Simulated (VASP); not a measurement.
**Nb3Sb: molecular dynamics**

Wanted: temperature and structure of Nb3Sb along a short trajectory. The start is a cell from a database of measured crystal structures.

Program: VASP 6.6.1. Level of theory: PBEsol; plane waves and PAW (Sb, Nb_pv). Results are calculated unless marked as measured.

### Step 1. The starting structure

It takes space group Pm-3n (No. 223, cubic). Conventional cell: a = 5.264 Å, b = 5.264 Å, c = 5.264 Å, α = 90.00°, β = 90.00°, γ = 90.00°. Sb has 12 Nb at 2.94 Å nearest. Nearest to Nb lie 2 Nb at 2.63 Å and 4 Sb at 2.94 Å. Farther neighbours are not listed.

Structure file:

```xyz
8
Lattice="5.2643 0.0000 0.0000 0.0000 5.2643 0.0000 0.0000 0.0000 5.2643" Properties=species:S:1:pos:R:3 pbc="T T T"
Sb    2.6322    2.6322    2.6322
Sb    0.0000    0.0000    0.0000
Nb    0.0000    2.6322    1.3161
Nb    0.0000    2.6322    3.9482
Nb    2.6322    1.3161    0.0000
Nb    3.9482    0.0000    2.6322
Nb    2.6322    3.9482    0.0000
Nb    1.3161    0.0000    2.6322
```

### Step 2. Relax the host

First cell and atoms are relaxed at a raised cutoff, so that later runs start from this functional's own cell.

Contents of INCAR:

```
SYSTEM = Nb3Sb
PREC = Accurate
ENCUT = 350
EDIFF = 1E-06
NELM = 120
ISMEAR = 1
SIGMA = 0.15
LREAL = .FALSE.
ALGO = Normal
GGA = PS
NBANDS = 47
LORBIT = 11
LWAVE = .FALSE.
LCHARG = .FALSE.
KPAR = 4
IBRION = 2
NSW = 40
ISIF = 3
EDIFFG = -0.02
POTIM = 0.4
```

Contents of POSCAR:

```
Nb3Sb
1.0
    5.2643000000      0.0000000000      0.0000000000
    0.0000000000      5.2643000000      0.0000000000
    0.0000000000      0.0000000000      5.2643000000
Sb Nb
2 6
Direct
    0.5000000000      0.5000000000      0.5000000000
    0.0000000000      0.0000000000      0.0000000000
    0.0000000000      0.5000000000      0.2500000000
    0.0000000000      0.5000000000      0.7500000000
    0.5000000000      0.2500000000      0.0000000000
    0.7500000000      0.0000000000      0.5000000000
    0.5000000000      0.7500000000      0.0000000000
    0.2500000000      0.0000000000      0.5000000000
```

Contents of KPOINTS:

```
Automatic mesh
0
Gamma
5 5 5
0 0 0
```

Potentials, in the order of the species: Sb and Nb_pv (PBE family, release 64).

On the command line:

```
$ mpirun -np 4 vasp_std
```

What it wrote:

```text
[banner, memory and clock lines left out]
running    4 mpi-ranks, on    1 nodes
 distrk:  each k-point on    1 cores,    4 groups
 distr:  one band on    1 cores,    1 groups

 POSCAR found type information on POSCAR SbNb
 POSCAR found :  2 types and       8 ions
|                                                                             |
|               ----> ADVICE to this user running VASP <----                  |
|                                                                             |
|     You enforced a specific xc type in the INCAR file but a different       |
|     [... a line on the potential file left out ...]
|     I HOPE YOU KNOW WHAT YOU ARE DOING!                                     |
|                                                                             |

 LDA part: xc-table for (Slater+PW92), standard interpolation
 POSCAR, INCAR and KPOINTS ok, starting setup
 FFT: planning ... GRIDC
 FFT: planning ... GRID_SOFT
 FFT: planning ... GRID
 WAVECAR not read
 entering main loop
       N       E                     dE             d eps       ncg     rms          rms(c)
DAV:   1     0.765159172444E+03    0.76516E+03   -0.29194E+04   964   0.127E+03
DAV:   2    -0.208597553959E+02   -0.78602E+03   -0.76692E+03  1048   0.660E+02
DAV:   3    -0.761720282053E+02   -0.55312E+02   -0.52886E+02  1544   0.154E+02
DAV:   4    -0.798076276520E+02   -0.36356E+01   -0.34445E+01  1520   0.359E+01
DAV:   5    -0.799784902257E+02   -0.17086E+00   -0.16773E+00  1560   0.693E+00    0.451E+01
DAV:   6    -0.773243169248E+02    0.26542E+01   -0.49754E+00  1456   0.161E+01    0.196E+01
DAV:   7    -0.767066346532E+02    0.61768E+00   -0.17972E+00  1400   0.950E+00    0.203E+00
DAV:   8    -0.766828323563E+02    0.23802E-01   -0.11983E-01  1400   0.208E+00    0.414E-01
DAV:   9    -0.766820865242E+02    0.74583E-03   -0.71220E-03  1448   0.562E-01    0.202E-01
DAV:  10    -0.766819534681E+02    0.13306E-03   -0.81201E-04  1400   0.216E-01    0.960E-02
DAV:  11    -0.766819609240E+02   -0.74559E-05   -0.64389E-05  1480   0.539E-02    0.274E-02
DAV:  12    -0.766819554944E+02    0.54296E-05   -0.66812E-06  1216   0.148E-02    0.192E-03
DAV:  13    -0.766819546593E+02    0.83507E-06   -0.31810E-07   872   0.558E-03
   1 F= -.76681955E+02 E0= -.76682413E+02  d E =-.766820E+02
 curvature:   0.00 expect dE= 0.000E+00 dE for cont linesearch  0.000E+00
 trial: gam= 0.00000 g(F)=  0.802E-50 g(S)=  0.121E-01 ort = 0.000E+00 (trialstep = 0.100E+01)
 search vector abs. value=  0.121E-01
 bond charge predicted
       N       E                     dE             d eps       ncg     rms          rms(c)
DAV:   1    -0.767527140535E+02   -0.70759E-01   -0.20353E+00  1080   0.101E+01    0.336E+00
DAV:   2    -0.766918785840E+02    0.60835E-01   -0.15274E-01  1200   0.346E+00    0.103E+00
DAV:   3    -0.766793393634E+02    0.12539E-01   -0.61558E-02  1328   0.174E+00    0.533E-01
DAV:   4    -0.766795561595E+02   -0.21680E-03   -0.97982E-03  1376   0.545E-01    0.181E-01
DAV:   5    -0.766790070070E+02    0.54915E-03   -0.18562E-03  1336   0.367E-01    0.637E-02
DAV:   6    -0.766789855088E+02    0.21498E-04   -0.11057E-04  1536   0.722E-02    0.412E-02
DAV:   7    -0.766789380178E+02    0.47491E-04   -0.24382E-04  1448   0.997E-02    0.421E-03
DAV:   8    -0.766789378777E+02    0.14006E-06   -0.88184E-06  1224   0.197E-02
   2 F= -.76678938E+02 E0= -.76679513E+02  d E =0.301678E-02
 trial-energy change:    0.003017  1 .order    0.003119   -0.012140    0.018377
 step:   0.4026(harm=  0.3978)  dis= 0.00000  next Energy=   -76.684405 (dE=-0.245E-02)
 bond charge predicted
       N       E                     dE             d eps       ncg     rms          rms(c)
DAV:   1    -0.767107737631E+02   -0.31836E-01   -0.73282E-01  1052   0.612E+00    0.177E+00
DAV:   2    -0.766893520028E+02    0.21422E-01   -0.49522E-02  1210   0.187E+00    0.710E-01
DAV:   3    -0.766846372688E+02    0.47147E-02   -0.26487E-02  1329   0.119E+00    0.391E-01
DAV:   4    -0.766845023179E+02    0.13495E-03   -0.83080E-04  1352   0.234E-01    0.226E-01
DAV:   5    -0.766844196235E+02    0.82694E-04   -0.70125E-04  1152   0.131E-01    0.171E-01
DAV:   6    -0.766844271770E+02   -0.75535E-05   -0.59555E-05  1536   0.508E-02    0.151E-01
DAV:   7    -0.766844181034E+02    0.90736E-05   -0.14457E-05  1360   0.212E-02    0.713E-02
DAV:   8    -0.766844113733E+02    0.67301E-05   -0.28684E-05  1512   0.376E-02    0.811E-03
DAV:   9    -0.766844113192E+02    0.54120E-07   -0.45510E-07   680   0.596E-03
   3 F= -.76684411E+02 E0= -.76684915E+02  d E =-.245666E-02
 curvature:  -0.20 expect dE=-0.939E-07 dE for cont linesearch -0.939E-07
 trial: gam= 0.00000 g(F)=  0.372E-50 g(S)=  0.472E-06 ort =-0.757E-04 (trialstep = 0.881E+00)
 search vector abs. value=  0.472E-06
 reached required accuracy - stopping structural energy minimisation
```

The job ended after 59 s (4 MPI ranks of AMD EPYC 7R43, shared host; peak memory 0.68 GiB; 3.9 min of CPU time).

Lines that name or quote the potential files are left out of all logs, and their timing lines are given in words.

OUTCAR, selected parts (step 2):

```text
ion  position               nearest neighbor table
   1  0.500  0.500  0.500-   3 2.94   4 2.94   5 2.94   6 2.94   7 2.94   8 2.94   5 2.94   7 2.94
                             6 2.94   8 2.94   3 2.94   4 2.94
   2  0.000  0.000  0.000-   3 2.94   4 2.94   5 2.94   6 2.94   7 2.94   8 2.94   6 2.94   8 2.94
                             3 2.94   4 2.94   5 2.94   7 2.94
   3  0.000  0.500  0.250-   4 2.63   4 2.63   1 2.94   2 2.94   2 2.94   1 2.94   8 3.22   5 3.22
                             6 3.22   6 3.22   8 3.22   7 3.22   5 3.22   7 3.22
   4  0.000  0.500  0.750-   3 2.63   3 2.63   1 2.94   2 2.94   2 2.94   1 2.94   8 3.22   5 3.22
                             6 3.22   6 3.22   8 3.22   7 3.22   5 3.22   7 3.22
   5  0.500  0.250  0.000-   7 2.63   7 2.63   1 2.94   1 2.94   2 2.94   2 2.94   6 3.22   8 3.22
                             8 3.22   6 3.22   3 3.22   4 3.22   3 3.22   4 3.22
   6  0.750  0.000  0.500-   8 2.63   8 2.63   1 2.94   2 2.94   1 2.94   2 2.94   5 3.22   7 3.22
                             5 3.22   7 3.22   3 3.22   3 3.22   4 3.22   4 3.22
   7  0.500  0.750  0.000-   5 2.63   5 2.63   1 2.94   1 2.94   2 2.94   2 2.94   6 3.22   8 3.22
                             8 3.22   6 3.22   3 3.22   4 3.22   3 3.22   4 3.22
   8  0.250  0.000  0.500-   6 2.63   6 2.63   1 2.94   2 2.94   1 2.94   2 2.94   5 3.22   7 3.22
                             7 3.22   5 3.22   3 3.22   3 3.22   4 3.22   4 3.22

  LATTYP: Found a simple cubic cell.
 ALAT       =     5.2643000000

 Subroutine GETGRP returns: Found 48 space group operations
 (whereof 24 operations were pure point group operations)

The static configuration has the point symmetry T_h .
 The point group associated with its full space group is O_h .

 Found     10 irreducible k-points:

   k-points           NKPTS =     10   k-points in BZ     NKDIM =     10   number of bands    NBANDS=     47

   dimension x,y,z NGX =    32 NGY =   32 NGZ =   32
   dimension x,y,z NGXF=    64 NGYF=   64 NGZF=   64

   ENCUT  =  350.0 eV  25.72 Ry    5.07 a.u.   8.03  8.03  8.03*2*pi/ulx,y,z

   NELECT =      76.0000    total number of electrons

 k-points in reciprocal lattice and weights: Automatic mesh
   0.00000000  0.00000000  0.00000000       0.008
   0.20000000  0.00000000  0.00000000       0.048
   0.40000000  0.00000000  0.00000000       0.048
   0.20000000  0.20000000  0.00000000       0.096
   0.40000000  0.20000000  0.00000000       0.192
   0.40000000  0.40000000  0.00000000       0.096
   0.20000000  0.20000000  0.20000000       0.064
   0.40000000  0.20000000  0.20000000       0.192
   0.40000000  0.40000000  0.20000000       0.192
   0.40000000  0.40000000  0.40000000       0.064

 average (electrostatic) potential at core
       1 -85.1428       2 -85.1428       3 -32.7677       4 -32.7677       5 -32.7677
       6 -32.7677       7 -32.7677       8 -32.7677

 E-fermi :   7.2381

 k-point     1 :       0.0000    0.0000    0.0000
  band No.  band energies     occupation
    ...
     34       6.3546      2.00000
     35       6.3546      2.00000
     36       6.3546      2.00000
     37       6.9861      2.03886
     38       6.9861      2.03886
     39       8.2306     -0.00000
     40       9.4727     -0.00000
     41       9.4727     -0.00000
     42       9.4727     -0.00000
     43      10.3963      0.00000
    ...

 k-point     2 :       0.2000    0.0000    0.0000
  band No.  band energies     occupation
    ...
     34       6.3289      2.00000
     35       6.3354      2.00000
     36       6.3354      2.00000
     37       7.0222      2.06048
     38       7.0331      2.06584
     39       8.7524     -0.00000
     40       8.9666     -0.00000
     41       9.3060     -0.00000
     42       9.3060     -0.00000
     43      10.0177     -0.00000
    ...

 k-point     3 :       0.4000    0.0000    0.0000
  band No.  band energies     occupation
    ...
     34       5.9906      2.00000
     35       6.0940      2.00000
     36       6.2030      2.00000
     37       6.3958      2.00000
     38       6.8678      2.00266
     39       8.1492     -0.00000
     40       9.2035     -0.00000
     41       9.2035     -0.00000
     42       9.3343     -0.00000
     43       9.6982     -0.00000
    ...

  Total        0.0057107      0.0057107      0.0057107     -0.0000000     -0.0000000      0.0000000
  in kB        0.0630522      0.0630522      0.0630522     -0.0000000     -0.0000000      0.0000000
  external PRESSURE =       0.0630522 kB  Pullay stress =       0.0000000 kB

  energy-cutoff  :      350.00
  volume of cell :      145.11
      direct lattice vectors                 reciprocal lattice vectors
     5.254934958  0.000000000 -0.000000000     0.190297313  0.000000000 -0.000000000
    -0.000000000  5.254934958 -0.000000000    -0.000000000  0.190297313 -0.000000000
     0.000000000  0.000000000  5.254934958     0.000000000  0.000000000  0.190297313

 POSITION                                       TOTAL-FORCE (eV/Angst)
 -----------------------------------------------------------------------------------
      2.62747      2.62747      2.62747        -0.000000      0.000000     -0.000000
      0.00000      0.00000      0.00000        -0.000000      0.000000     -0.000000
      0.00000      2.62747      1.31373        -0.000000      0.000000      0.000000
      0.00000      2.62747      3.94120         0.000000     -0.000000     -0.000000
      2.62747      1.31373     -0.00000         0.000000      0.000000     -0.000000
      3.94120      0.00000      2.62747        -0.000000     -0.000000     -0.000000
      2.62747      3.94120     -0.00000        -0.000000     -0.000000      0.000000
      1.31373      0.00000      2.62747         0.000000      0.000000      0.000000
 -----------------------------------------------------------------------------------
    total drift:                                0.000000     -0.000000      0.000000

  FREE ENERGIE OF THE ION-ELECTRON SYSTEM (eV)
  ---------------------------------------------------
  free  energy   TOTEN  =       -76.6844113192 eV

  energy  without entropy=      -76.6859218692  energy(sigma->0) =      -76.68491484

 reached required accuracy - stopping structural energy minimisation

 total charge
# of ion       s       p       d       tot
------------------------------------------
    1        1.059   1.380   0.108   2.547
    2        1.059   1.380   0.108   2.547
    3        0.354   6.315   3.158   9.827
    4        0.354   6.315   3.158   9.827
    5        0.354   6.315   3.158   9.827
    6        0.354   6.315   3.158   9.827
    7        0.354   6.315   3.158   9.827
    8        0.354   6.315   3.158   9.827
--------------------------------------------------
tot          4.242  40.652  19.162  64.056

[... 3 further parts left out ...]
```

CONTCAR:

```
Nb3Sb
   1.00000000000000
     5.2549349582762250    0.0000000000000000   -0.0000000000000000
    -0.0000000000000000    5.2549349582762250   -0.0000000000000000
     0.0000000000000000    0.0000000000000000    5.2549349582762250
  Sb              Nb
     2     6
Direct
     0.5000000000000000    0.5000000000000000    0.5000000000000000
     0.0000000000000000    0.0000000000000000    0.0000000000000000
     0.0000000000000000    0.5000000000000000    0.2500000000000000
     0.0000000000000000    0.5000000000000000    0.7500000000000000
     0.5000000000000000    0.2500000000000000    0.0000000000000000
     0.7500000000000000    0.0000000000000000    0.5000000000000000
     0.5000000000000000    0.7500000000000000    0.0000000000000000
     0.2500000000000000    0.0000000000000000    0.5000000000000000
```

The k-mesh is coarse for a metal. The PAW data sets were made with PBE, which is usual practice but a small mismatch for other functionals. The run keeps the 48 symmetry operations of its start, so it cannot find a distortion of lower symmetry.

Step by step:

```tsv
step	energy less that of the first step (eV)	largest force (eV/Å)	pressure (GPa)	volume (Å³)
1	0.0000	0.0000	-1.01	145.89
2	0.0030	0.0000	1.54	143.96
3	-0.0025	0.0000	0.01	145.11
```

```tsv
conventional cell, symmetrised	before	after	change
a (Å)	5.264	5.255	-0.2 %
b (Å)	5.264	5.255	-0.2 %
c (Å)	5.264	5.255	-0.2 %
volume (Å³/atom)	18.24	18.14	-0.5 %
```

Final coordinates:

```cif
data_structure
_symmetry_space_group_name_H-M 'P 1'
_symmetry_Int_Tables_number 1
_cell_length_a 5.2549
_cell_length_b 5.2549
_cell_length_c 5.2549
_cell_angle_alpha 90.000
_cell_angle_beta 90.000
_cell_angle_gamma 90.000
_cell_volume 145.11
loop_
_atom_site_label
_atom_site_type_symbol
_atom_site_fract_x
_atom_site_fract_y
_atom_site_fract_z
_atom_site_occupancy
Sb1 Sb 0.50000 0.50000 0.50000 1
Sb2 Sb 0.00000 0.00000 0.00000 1
Nb3 Nb 0.00000 0.50000 0.25000 1
Nb4 Nb 0.00000 0.50000 0.75000 1
Nb5 Nb 0.50000 0.25000 0.00000 1
Nb6 Nb 0.75000 0.00000 0.50000 1
Nb7 Nb 0.50000 0.75000 0.00000 1
Nb8 Nb 0.25000 0.00000 0.50000 1
```

Numbers from this step:

- electronic cycles: 30
- electrons: 76
- free energy (TOTEN): -76.6844 eV
- energy at zero smearing: -76.6849 eV
- Fermi energy: 7.238 eV
- labelled metallic, from the levels on this mesh: yes

The run ended after 3 ionic steps, 0.002 eV below its first step, once forces and stress met EDIFFG = -0.02.

(Continued in part 2 of 3.)

[Lines on the potential files, build, host, timing and source positions are cut from VASP's logs without a mark.]

[Logs are printed without paths, hosts, clocks, repeated set-up lines and the standing remarks that a program may print on its own settings, such as how far it seeks lower states.]

[Hosts, paths, dates, database ids (printed as entryN), source tags and the programs' standing remarks are cut or masked in the printed files.]

[Runs that stopped without an error message from VASP are left out.]
